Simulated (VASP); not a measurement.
A run of VASP 6.6.1 is set up as follows.

Contents of INCAR:

```
ALGO     = Normal         # electronic algorithm
EDIFF    = 1E-6           # SCF threshold, eV
ENCUT    = 520            # plane-wave cutoff, eV
GGA      = PE             # functional
ISIF     = 2              # what is computed and relaxed
ISMEAR   = 0              # smearing method
LASPH    = T              # aspherical terms in the spheres
LCHARG   = F              # write CHGCAR
LREAL    = F              # projectors in reciprocal space
LWAVE    = F              # write WAVECAR
NBANDS   = 20             # bands
NELM     = 100            # most SCF steps
PREC     = Accurate       # precision mode
SIGMA    = 0.15           # smearing width, eV
```

The input KPOINTS:

```
k-points
0
Gamma
  16 16 16
```

File POSCAR:

```
TaRu
1.0
    3.4522009661      0.0000000000      0.0000000000
    0.0000000000      3.4522009661      0.0000000000
    0.0000000000      0.0000000000      3.0041052807
Ta Ru
1 1
Direct
    0.5000000000      0.5000000000      0.5000000000
    0.0000000000      0.0000000000      0.0000000000
```

Potentials or basis: VASP PAW PBE potentials, release 64 (Ta_pv, Ru_pv).

Command:

```sh
$ cat potpaw_PBE.64/Ta_pv/POTCAR potpaw_PBE.64/Ru_pv/POTCAR > POTCAR
$ mpirun -np 1 vasp_std > vasp.out
```

Task: Estimate the band gap on the k mesh.

Result: None (metal or under the smearing width).

Task: What does it give for the pressure?

Result: -21.3 GPa.

Stress tensor (GPa, compression positive):
```
-25.48   0.00   0.00
  0.00 -25.48   0.00
  0.00   0.00 -12.98
```

Caveat: so large a pressure means that the cell lies far from this level's equilibrium, or that cutoff or potentials fall short. The run has no spin-orbit coupling, so splittings on Ta are missing.

The PBE single point behind this (2 atoms in its input) needed 1.7 min on one MPI rank of Intel Xeon 6975P-C (Granite Rapids). The host was shared with other jobs.
